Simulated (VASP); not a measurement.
# MgCu4Sn (F-43m) in VASP: notebook

The runs below take MgCu4Sn through single point, with r2SCAN.

Program: VASP 6.6.1. These are calculated values, not measurements. Logs are shortened: lines on timing, memory, paths and dates and some standing lists are left out, and cuts for length are marked.

## 1. The cell of the first run

The structure is cubic, space group F-43m (No. 216). The conventional cell has a = 6.851 Å, b = 6.851 Å, c = 6.851 Å, α = 90.00°, β = 90.00°, γ = 90.00°. Within 3.7 Å of Mg (site symmetry -43m) lie 12 Cu at 2.84 Å and 4 Sn at 2.97 Å. Cu (site symmetry 3m) has 6 Cu at 2.41 to 2.43 Å and 3 Mg at 2.84 Å and 3 Sn at 2.84 Å within 3.2 Å. Within 3.7 Å of Sn (site symmetry -43m) lie 12 Cu at 2.84 Å and 4 Mg at 2.97 Å.

## 2. Single point, r2SCAN

Input file POSCAR:

```
MgCu4Sn
1.0
    0.0000000000      3.4255471300      3.4255471300
    3.4255471300      0.0000000000      3.4255471300
    3.4255471300      3.4255471300      0.0000000000
Mg Cu Sn
1 4 1
Direct
    0.2500000000      0.2500000000      0.2500000000
    0.6245176800      0.6245176800      0.6245176800
    0.1264469601      0.6245176800      0.6245176800
    0.6245176800      0.6245176800      0.1264469601
    0.6245176800      0.1264469601      0.6245176800
    0.0000000000      0.0000000000      0.0000000000
```

Input file INCAR.step1:

```
PREC = Accurate
ENCUT = 520
ISMEAR = -1
SIGMA = 0.1
LREAL = F
LASPH = T
NELM = 60
NBANDS = 39
GGA = PE
ALGO = Normal
EDIFF = 1E-4
LWAVE = T
LCHARG = F
```

Input file INCAR.step2:

```
PREC = Accurate
ENCUT = 520
EDIFF = 1E-6
ISMEAR = -1
SIGMA = 0.1
LREAL = F
LASPH = T
NELM = 60
ALGO = Normal
ISIF = 2
LWAVE = F
LCHARG = T
METAGGA = R2SCAN
LMIXTAU = T
LELF = T
LVHAR = T
NBANDS = 39
ISTART = 1
```

Input file KPOINTS:

```
regular mesh
0
Gamma
  8 8 8
```

Potentials or basis: VASP PAW PBE potentials, release 64 (Mg, Cu, Sn_d).

The run is started by

```bash
> cat potpaw_PBE.64/Mg/POTCAR potpaw_PBE.64/Cu/POTCAR potpaw_PBE.64/Sn_d/POTCAR > POTCAR
> cp INCAR.step1 INCAR
> mpirun -np 1 vasp_std > vasp.out
> cp INCAR.step2 INCAR
> mpirun -np 1 vasp_std > vasp.out
```

OUTCAR:

```text
PREC = Accurate
   ENCUT = 520
   EDIFF = 1E-6
   ISMEAR = -1
   LREAL = F
   LASPH = T
   NELM = 60
   ISIF = 2
   METAGGA = R2SCAN
   ISTART = 1

 ion  position               nearest neighbor table
   1  0.250  0.250  0.250-   3 2.84   5 2.84   3 2.84   4 2.84   4 2.84   5 2.84   2 2.84   2 2.84
                             2 2.84   3 2.84   4 2.84   5 2.84   6 2.97   6 2.97   6 2.97   6 2.97
   2  0.625  0.625  0.625-   3 2.41   4 2.41   5 2.41   3 2.43   5 2.43   4 2.43   1 2.84   1 2.84
                             1 2.84   6 2.84   6 2.84   6 2.84
   3  0.126  0.625  0.625-   2 2.41   4 2.41   5 2.41   5 2.43   4 2.43   2 2.43   1 2.84   1 2.84
                             1 2.84   6 2.84   6 2.84   6 2.84
   4  0.625  0.625  0.126-   2 2.41   3 2.41   5 2.41   5 2.43   3 2.43   2 2.43   1 2.84   1 2.84
                             1 2.84   6 2.84   6 2.84   6 2.84
   5  0.625  0.126  0.625-   2 2.41   3 2.41   4 2.41   3 2.43   4 2.43   2 2.43   1 2.84   1 2.84
                             1 2.84   6 2.84   6 2.84   6 2.84
   6  0.000  0.000  0.000-   3 2.84   4 2.84   5 2.84   2 2.84   2 2.84   2 2.84   5 2.84   3 2.84
                             5 2.84   4 2.84   3 2.84   4 2.84   1 2.97   1 2.97   1 2.97   1 2.97

  LATTYP: Found a face centered cubic cell.
 ALAT       =     6.8510942600

  Lattice vectors:

 A1 = (   0.0000000000,   3.4255471300,   3.4255471300)
 A2 = (   3.4255471300,   0.0000000000,   3.4255471300)
 A3 = (   3.4255471300,   3.4255471300,   0.0000000000)

Analysis of symmetry for initial positions (statically):
=====================================================================
 Subroutine PRICEL returns:
 Original cell was already a primitive cell.

 Routine SETGRP: Setting up the symmetry group for a
 face centered cubic supercell.

 Subroutine GETGRP returns: Found 24 space group operations
 (whereof 24 operations were pure point group operations)
 out of a pool of 48 trial point group operations.

The static configuration has the point symmetry T_d .

Analysis of symmetry for dynamics (positions and initial velocities):
=====================================================================
 Subroutine PRICEL returns:
 Original cell was already a primitive cell.

 Routine SETGRP: Setting up the symmetry group for a
 face centered cubic supercell.

 Subroutine GETGRP returns: Found 24 space group operations
 (whereof 24 operations were pure point group operations)
 out of a pool of 48 trial point group operations.

The dynamic configuration has the point symmetry T_d .

 Subroutine INISYM returns: Found 24 space group operations
 (whereof 24 operations are pure point group operations),
 and found     1 'primitive' translations

----------------------------------------------------------------------------------------

                                     Primitive cell

  volume of cell :      80.3933

  direct lattice vectors                    reciprocal lattice vectors
     0.000000000  3.425547130  3.425547130    -0.145962085  0.145962085  0.145962085
     3.425547130  0.000000000  3.425547130     0.145962085 -0.145962085  0.145962085
     3.425547130  3.425547130  0.000000000     0.145962085  0.145962085 -0.145962085

  length of vectors
     4.844455210  4.844455210  4.844455210     0.252813747  0.252813747  0.252813747

  position of ions in fractional coordinates (direct lattice)
     0.250000000  0.250000000  0.250000000
     0.624517680  0.624517680  0.624517680
     0.126446960  0.624517680  0.624517680
     0.624517680  0.624517680  0.126446960
     0.624517680  0.126446960  0.624517680
     0.000000000  0.000000000  0.000000000

  ion indices of the primitive-cell ions
   primitive index   ion index
                 1           1
                 2           2
                 3           3
                 4           4
                 5           5
                 6           6

----------------------------------------------------------------------------------------

 KPOINTS: regular mesh

Automatic generation of k-mesh.
 Grid dimensions read from file:
 generate k-points for:    8    8    8

 Generating k-lattice:

  Cartesian coordinates                     Fractional coordinates (reciprocal lattice)
    -0.018245261  0.018245261  0.018245261     0.125000000  0.000000000  0.000000000
     0.018245261 -0.018245261  0.018245261     0.000000000  0.125000000  0.000000000
     0.018245261  0.018245261 -0.018245261     0.000000000  0.000000000  0.125000000

  Length of vectors
     0.031601718  0.031601718  0.031601718

  Shift w.r.t. Gamma in fractional coordinates (k-lattice)
     0.000000000  0.000000000  0.000000000

 Subroutine IBZKPT returns following result:
 ===========================================

 Found     29 irreducible k-points:

 Following reciprocal coordinates:
            Coordinates               Weight
  0.000000  0.000000  0.000000      1.000000
  0.125000  0.000000  0.000000      8.000000
  0.250000  0.000000  0.000000      8.000000
  0.375000  0.000000  0.000000      8.000000
  0.500000  0.000000  0.000000      4.000000
  0.125000  0.125000  0.000000      6.000000
[... 16 lines left out ...]
  0.500000  0.250000  0.125000     48.000000
 -0.375000  0.250000  0.125000     24.000000
 [... further k-points ...]
   k-points           NKPTS =     29   k-points in BZ     NKDIM =     29   number of bands    NBANDS=     39
   number of dos      NEDOS =    301   number of ions     NIONS =      6
   total plane-waves  NPLWV =  46656
   dimension x,y,z NGX =    36 NGY =   36 NGZ =   36
   dimension x,y,z NGXF=    72 NGYF=   72 NGZF=   72
   ions per type =               1   4   1
   NGX,Y,Z   is equivalent  to a cutoff of  12.35, 12.35, 12.35 a.u.
   NGXF,Y,Z  is equivalent  to a cutoff of  24.71, 24.71, 24.71 a.u.
 SYSTEM =  unknown system
   PREC   = accura    normal or accurate (medium, high low for compatibility)
   ISTART =      1    job   : 0-new  1-cont  2-samecut
   ICHARG =      0    charge: 1-file 2-atom 10-const
   ISPIN  =      1    spin polarized calculation?
   LNONCOLLINEAR =      F non collinear calculations
   LSORBIT =      F    spin-orbit coupling
   LASPH  =      T    aspherical Exc in radial PAW
   ENCUT  =  520.0 eV  38.22 Ry    6.18 a.u.   9.01  9.01  9.01*2*pi/ulx,y,z
   NELM   =     60;   NELMIN=  2; NELMDL=  0     # of ELM steps
   EDIFF  = 0.1E-05   stopping-criterion for ELM
   LREAL  =      F    real-space projection
   EDIFFG = 0.1E-04   stopping-criterion for IOM
   NSW    =      0    number of steps for IOM
   IBRION =     -1    ionic relax: 0-MD 1-quasi-New 2-CG
   NFREE  =      0    steps in history (QN), initial steepest desc. (CG)
   ISIF   =      2    stress and relaxation
   ISYM   =      2    0-nonsym 1-usesym 2-fastsym
   POTIM  = 0.5000    time-step for ionic-motion
   TEBEG  =    0.0;   TEEND  =   0.0 temperature during run
   PSTRESS=    0.0 pullay stress
   NELECT =      60.0000    total number of electrons
   NUPDOWN=      -1.0000    fix difference up-down
   EMIN   =  10.00;   EMAX   =-10.00  energy-range for DOS
   EFERMI =   0.00;   METHOD = LEGACY
   ISMEAR =    -1;   SIGMA  =   0.10  broadening in eV -4-tet -1-fermi 0-gaus
   EFERMI_NEDOS =   21; number of points for ismear=-14 and -15
   IALGO  =     38    algorithm
   IMIX   =      4    mixing-type and parameters
     AMIX     =   0.40;   BMIX     =  1.00
     AMIX_MAG =   1.60;   BMIX_MAG =  1.00
  volume/ion in A,a.u.               =      13.40        90.42
  Fermi-wavevector in a.u.,A,eV,Ry     =   1.484973  2.806193 30.002827  2.205146
  Thomas-Fermi vector in A             =   2.598443
   LORBIT       =      0    0 simple, 1 ext, 2 COOP (PROOUT), +10 PAW based schemes
   METAGGA = R2SCAN    functional components
   LHFCALC =     F    Hartree Fock is set to
   AEXX    =    0.0000 exact exchange contribution
   IVDW    =     0    specifies the selected vdW correction
   LEPSILON=     F    determine dielectric tensor
   LRPA    =     F    only Hartree local field effects (RPA)
 non-spin polarized calculation
  energy-cutoff  :      520.00
  volume of cell :       80.39
 maximum number of plane-waves:      2200
   NGX = 17   NGY = 17   NGZ = 17

 number of electron      60.0000023 magnetization

 Free energy of the ion-electron system (eV)
  ---------------------------------------------------
  ext. energy  EPLUGINS =         0.00000000
  ---------------------------------------------------
  free energy    TOTEN  =       -72.79628034 eV

  energy without entropy =      -72.76005560  energy(sigma->0) =      -72.77816797

 E-fermi :   8.4875     XC(G=0): -13.1558

 val. band max:        8.4711939545   @ k =  -0.2500   0.3750   0.1250
 cond. band min:       8.5040735891   @ k =   0.5000   0.3750   0.0000
 fundamental gap:      0.0328796346
 Fermi energy:         8.4875215705

 k-point     1 :       0.0000    0.0000    0.0000
  band No.  band energies     occupation
      1     -13.6628      2.00000
      2     -13.6628      2.00000
      3     -13.6628      2.00000
      4     -13.6535      2.00000
      5     -13.6535      2.00000
      6      -2.9326      2.00000
[... 31 lines left out ...]
     38      14.4837      0.00000
     39      14.4837      0.00000

 k-point     2 :       0.1250    0.0000    0.0000
  band No.  band energies     occupation
      1     -13.6628      2.00000
      2     -13.6623      2.00000
      3     -13.6623      2.00000
      4     -13.6536      2.00000
      5     -13.6536      2.00000
      6      -2.7794      2.00000
[... 31 lines left out ...]
     38      15.1727      0.00000
     39      15.1727      0.00000

 k-point     3 :       0.2500    0.0000    0.0000
  band No.  band energies     occupation
      1     -13.6628      2.00000
      2     -13.6613      2.00000
      3     -13.6613      2.00000
      4     -13.6537      2.00000
      5     -13.6537      2.00000
      6      -2.3325      2.00000
[... 832 lines left out ...]
 k-point    23 :       0.5000    0.2500    0.1250
  band No.  band energies     occupation
      1     -13.6626      2.00000
      2     -13.6604      2.00000
      3     -13.6585      2.00000
      4     -13.6554      2.00000
      5     -13.6529      2.00000
      6      -1.3197      2.00000
[... 31 lines left out ...]
     38      17.0017      0.00000
     39      17.9761      0.00000

 k-point    24 :      -0.3750    0.2500    0.1250
  band No.  band energies     occupation
      1     -13.6619      2.00000
      2     -13.6609      2.00000
      3     -13.6582      2.00000
      4     -13.6551      2.00000
      5     -13.6533      2.00000
      6      -0.8830      2.00000
[... 31 lines left out ...]
     38      18.1755      0.00000
     39      18.6519      0.00000

 [... further k-points ...]

------------------------ aborting loop because EDIFF is reached ----------------------------------------

  FORCE on cell =-STRESS in cart. coord.  units (eV):
  Direction    XX          YY          ZZ          XY          YZ          ZX
  --------------------------------------------------------------------------------------
  -------------------------------------------------------------------------------------
  Total        4.1518976      4.1518976      4.1518976      0.0000000      0.0000000      0.0000000
  in kB       82.7441658     82.7441658     82.7441658      0.0000000      0.0000000      0.0000000
  external PRESSURE =      82.7441658 kB  Pullay stress =       0.0000000 kB

 VOLUME and BASIS-vectors are now :
 -----------------------------------------------------------------------------
  energy-cutoff  :      520.00
  volume of cell :       80.39
      direct lattice vectors                 reciprocal lattice vectors
     0.000000000  3.425547130  3.425547130    -0.145962085  0.145962085  0.145962085
     3.425547130  0.000000000  3.425547130     0.145962085 -0.145962085  0.145962085
     3.425547130  3.425547130  0.000000000     0.145962085  0.145962085 -0.145962085

 POSITION                                       TOTAL-FORCE (eV/Angst)
 -----------------------------------------------------------------------------------
      1.71277      1.71277      1.71277        -0.000000     -0.000000     -0.000000
      4.27863      4.27863      4.27863         0.000738      0.000738      0.000738
      4.27863      2.57246      2.57246         0.000738     -0.000738     -0.000738
      2.57246      2.57246      4.27863        -0.000738     -0.000738      0.000738
      2.57246      4.27863      2.57246        -0.000738      0.000738     -0.000738
      0.00000      0.00000      0.00000        -0.000000     -0.000000     -0.000000
 -----------------------------------------------------------------------------------
    total drift:                                0.000016      0.000016      0.000015

  FREE ENERGIE OF THE ION-ELECTRON SYSTEM (eV)
  ---------------------------------------------------
  free  energy   TOTEN  =       -72.7962803443 eV

  energy  without entropy=      -72.7600556024  energy(sigma->0) =      -72.77816797
```

Wall time 2.6 min (1 thread of Intel Xeon 6975P-C (Granite Rapids), shared host); peak memory 0.27 GiB.

Results:

| Item | Value |
| --- | --- |
| Free energy | -72.7963 eV |
| Pressure | 8.3 GPa |
| Band gap on the k mesh | zero (bands 30 and 31 overlap by 1.44 eV) |

Caveat: the cell stands under pressure; the PAW data sets were made with another functional, which shifts forces and pressure a little; spin-orbit coupling is left out, which moves the levels of the heavy elements.

## 3. Single point, r2SCAN

This run uses another cell than the first one, of 13.68 Å³/atom.

Input file POSCAR:

```
MgCu4Sn
1.0
    0.0000000000      3.4496714900      3.4496714900
    3.4496714900      0.0000000000      3.4496714900
    3.4496714900      3.4496714900      0.0000000000
Mg Cu Sn
1 4 1
Direct
    0.2500000000      0.2500000000      0.2500000000
    0.6244931125      0.6244931125      0.6244931125
    0.1265206625      0.6244931125      0.6244931125
    0.6244931125      0.6244931125      0.1265206625
    0.6244931125      0.1265206625      0.6244931125
    0.0000000000      0.0000000000      0.0000000000
```

Input file INCAR.step1:

```
PREC = Accurate ; ENCUT = 520
ISMEAR = -1 ; SIGMA = 0.1
LREAL = False ; LASPH = True
NELM = 80 ; NBANDS = 39
GGA = PE ; ALGO = Normal
EDIFF = 1E-4 ; LWAVE = True
LCHARG = False
```

Input file INCAR.step2:

```
PREC = Accurate ; ENCUT = 520
EDIFF = 1E-7 ; ISMEAR = -1
SIGMA = 0.1 ; LREAL = False
LASPH = True ; NELM = 80
ALGO = Normal ; ISIF = 2
LWAVE = False ; LCHARG = True
METAGGA = R2SCAN ; LMIXTAU = True
LELF = True ; LVHAR = True
NBANDS = 39 ; ISTART = 1
```

Input file KPOINTS:

```
Automatic mesh
0
Gamma
  8 8 8
```

Potentials or basis: VASP PAW PBE potentials, release 64 (Mg, Cu, Sn_d).

The run is started by

```bash
> cat potpaw_PBE.64/Mg/POTCAR potpaw_PBE.64/Cu/POTCAR potpaw_PBE.64/Sn_d/POTCAR > POTCAR
> cp INCAR.step1 INCAR
> mpirun -np 1 vasp_std > vasp.out
> cp INCAR.step2 INCAR
> mpirun -np 1 vasp_std > vasp.out
```

OUTCAR:

```text
PREC = Accurate
   ENCUT = 520
   EDIFF = 1E-7
   ISMEAR = -1
   LREAL = False
   LASPH = True
   NELM = 80
   ISIF = 2
   METAGGA = R2SCAN
   ISTART = 1

 ion  position               nearest neighbor table
   1  0.250  0.250  0.250-   3 2.86   4 2.86   5 2.86   2 2.86   2 2.86   2 2.86   3 2.86   3 2.86
                             4 2.86   5 2.86   4 2.86   5 2.86   6 2.99   6 2.99   6 2.99   6 2.99
   2  0.624  0.624  0.624-   3 2.43   4 2.43   5 2.43   3 2.45   5 2.45   4 2.45   1 2.86   1 2.86
                             1 2.86   6 2.86   6 2.86   6 2.86
   3  0.127  0.624  0.624-   2 2.43   4 2.43   5 2.43   5 2.45   4 2.45   2 2.45   1 2.86   1 2.86
                             1 2.86   6 2.86   6 2.86   6 2.86
   4  0.624  0.624  0.127-   2 2.43   3 2.43   5 2.43   5 2.45   3 2.45   2 2.45   1 2.86   1 2.86
[... 1219 lines left out ...]
  Total        2.6566843      2.6566843      2.6566843      0.0000000      0.0000000     -0.0000000
  in kB       51.8426654     51.8426654     51.8426654      0.0000000      0.0000000     -0.0000000
  external PRESSURE =      51.8426654 kB  Pullay stress =       0.0000000 kB

 VOLUME and BASIS-vectors are now :
 -----------------------------------------------------------------------------
  energy-cutoff  :      520.00
  volume of cell :       82.10
      direct lattice vectors                 reciprocal lattice vectors
     0.000000000  3.449671490  3.449671490    -0.144941338  0.144941338  0.144941338
     3.449671490  0.000000000  3.449671490     0.144941338 -0.144941338  0.144941338
     3.449671490  3.449671490  0.000000000     0.144941338  0.144941338 -0.144941338

 POSITION                                       TOTAL-FORCE (eV/Angst)
 -----------------------------------------------------------------------------------
      1.72484      1.72484      1.72484         0.000000     -0.000000     -0.000000
      4.30859      4.30859      4.30859         0.001083      0.001083      0.001083
      4.30859      2.59075      2.59075         0.001083     -0.001083     -0.001083
      2.59075      2.59075      4.30859        -0.001083     -0.001083      0.001083
      2.59075      4.30859      2.59075        -0.001083      0.001083     -0.001083
      0.00000      0.00000      0.00000         0.000000      0.000000     -0.000000
 -----------------------------------------------------------------------------------
    total drift:                                0.000009      0.000009      0.000008

  FREE ENERGIE OF THE ION-ELECTRON SYSTEM (eV)
  ---------------------------------------------------
  free  energy   TOTEN  =       -72.8691041484 eV

  energy  without entropy=      -72.8321462295  energy(sigma->0) =      -72.85062519
```

OUTCAR.step1:

```text
PREC = Accurate
   ENCUT = 520
   ISMEAR = -1
   LREAL = False
   LASPH = True
   NELM = 80
[... 1248 lines left out ...]
      2.59075      2.59075      4.30859        -0.007164     -0.007164      0.007164
      2.59075      4.30859      2.59075        -0.007164      0.007164     -0.007164
      0.00000      0.00000      0.00000         0.000000     -0.000000      0.000000
 -----------------------------------------------------------------------------------
    total drift:                               -0.000000     -0.000000     -0.000001

  FREE ENERGIE OF THE ION-ELECTRON SYSTEM (eV)
  ---------------------------------------------------
  free  energy   TOTEN  =       -20.8420757064 eV

  energy  without entropy=      -20.8009571320  energy(sigma->0) =      -20.82151642
```

OSZICAR.step1:

```text
N       E                     dE             d eps       ncg     rms          rms(c)
DAV:   1     0.541806881631E+03    0.54181E+03   -0.26100E+04  2270   0.254E+03
DAV:   2     0.489910808989E+02   -0.49282E+03   -0.47701E+03  2269   0.512E+02
DAV:   3    -0.222789461128E+02   -0.71270E+02   -0.68465E+02  2416   0.212E+02
DAV:   4    -0.250051604560E+02   -0.27262E+01   -0.27134E+01  2824   0.537E+01
DAV:   5    -0.251147453672E+02   -0.10958E+00   -0.10957E+00  3520   0.891E+00    0.179E+01
DAV:   6    -0.242463153580E+02    0.86843E+00   -0.53351E+01  2716   0.133E+02    0.111E+01
DAV:   7    -0.209099099520E+02    0.33364E+01   -0.12575E+01  2763   0.672E+01    0.185E+00
DAV:   8    -0.209782484689E+02   -0.68339E-01   -0.15592E+00  3596   0.168E+01    0.271E+00
DAV:   9    -0.208423554205E+02    0.13589E+00   -0.47072E-01  3017   0.122E+01    0.414E-01
DAV:  10    -0.208437781435E+02   -0.14227E-02   -0.25277E-02  2655   0.140E+00    0.355E-01
DAV:  11    -0.208421229553E+02    0.16552E-02   -0.37325E-03  3223   0.107E+00    0.991E-02
DAV:  12    -0.208420757064E+02    0.47249E-04   -0.65476E-04  3239   0.200E-01
   1 F= -.20842076E+02 E0= -.20821516E+02  d E =-.411186E-01
```

It took 2.7 min on 1 thread of Intel Xeon 6975P-C (Granite Rapids), shared host; peak memory 0.27 GiB.

Results:

```
Free energy            : -72.8691 eV
Pressure               : 5.2 GPa
Band gap on the k mesh : zero (bands 30 and 31 overlap by 1.43 eV)
```

Caveat: the cell stands under pressure; the PAW data sets were made with another functional, which shifts forces and pressure a little; spin-orbit coupling is left out, which moves the levels of the heavy elements.

[end of part 1 of 2]

The gap in the log of VASP goes by the Fermi energy; the results here count the filled bands.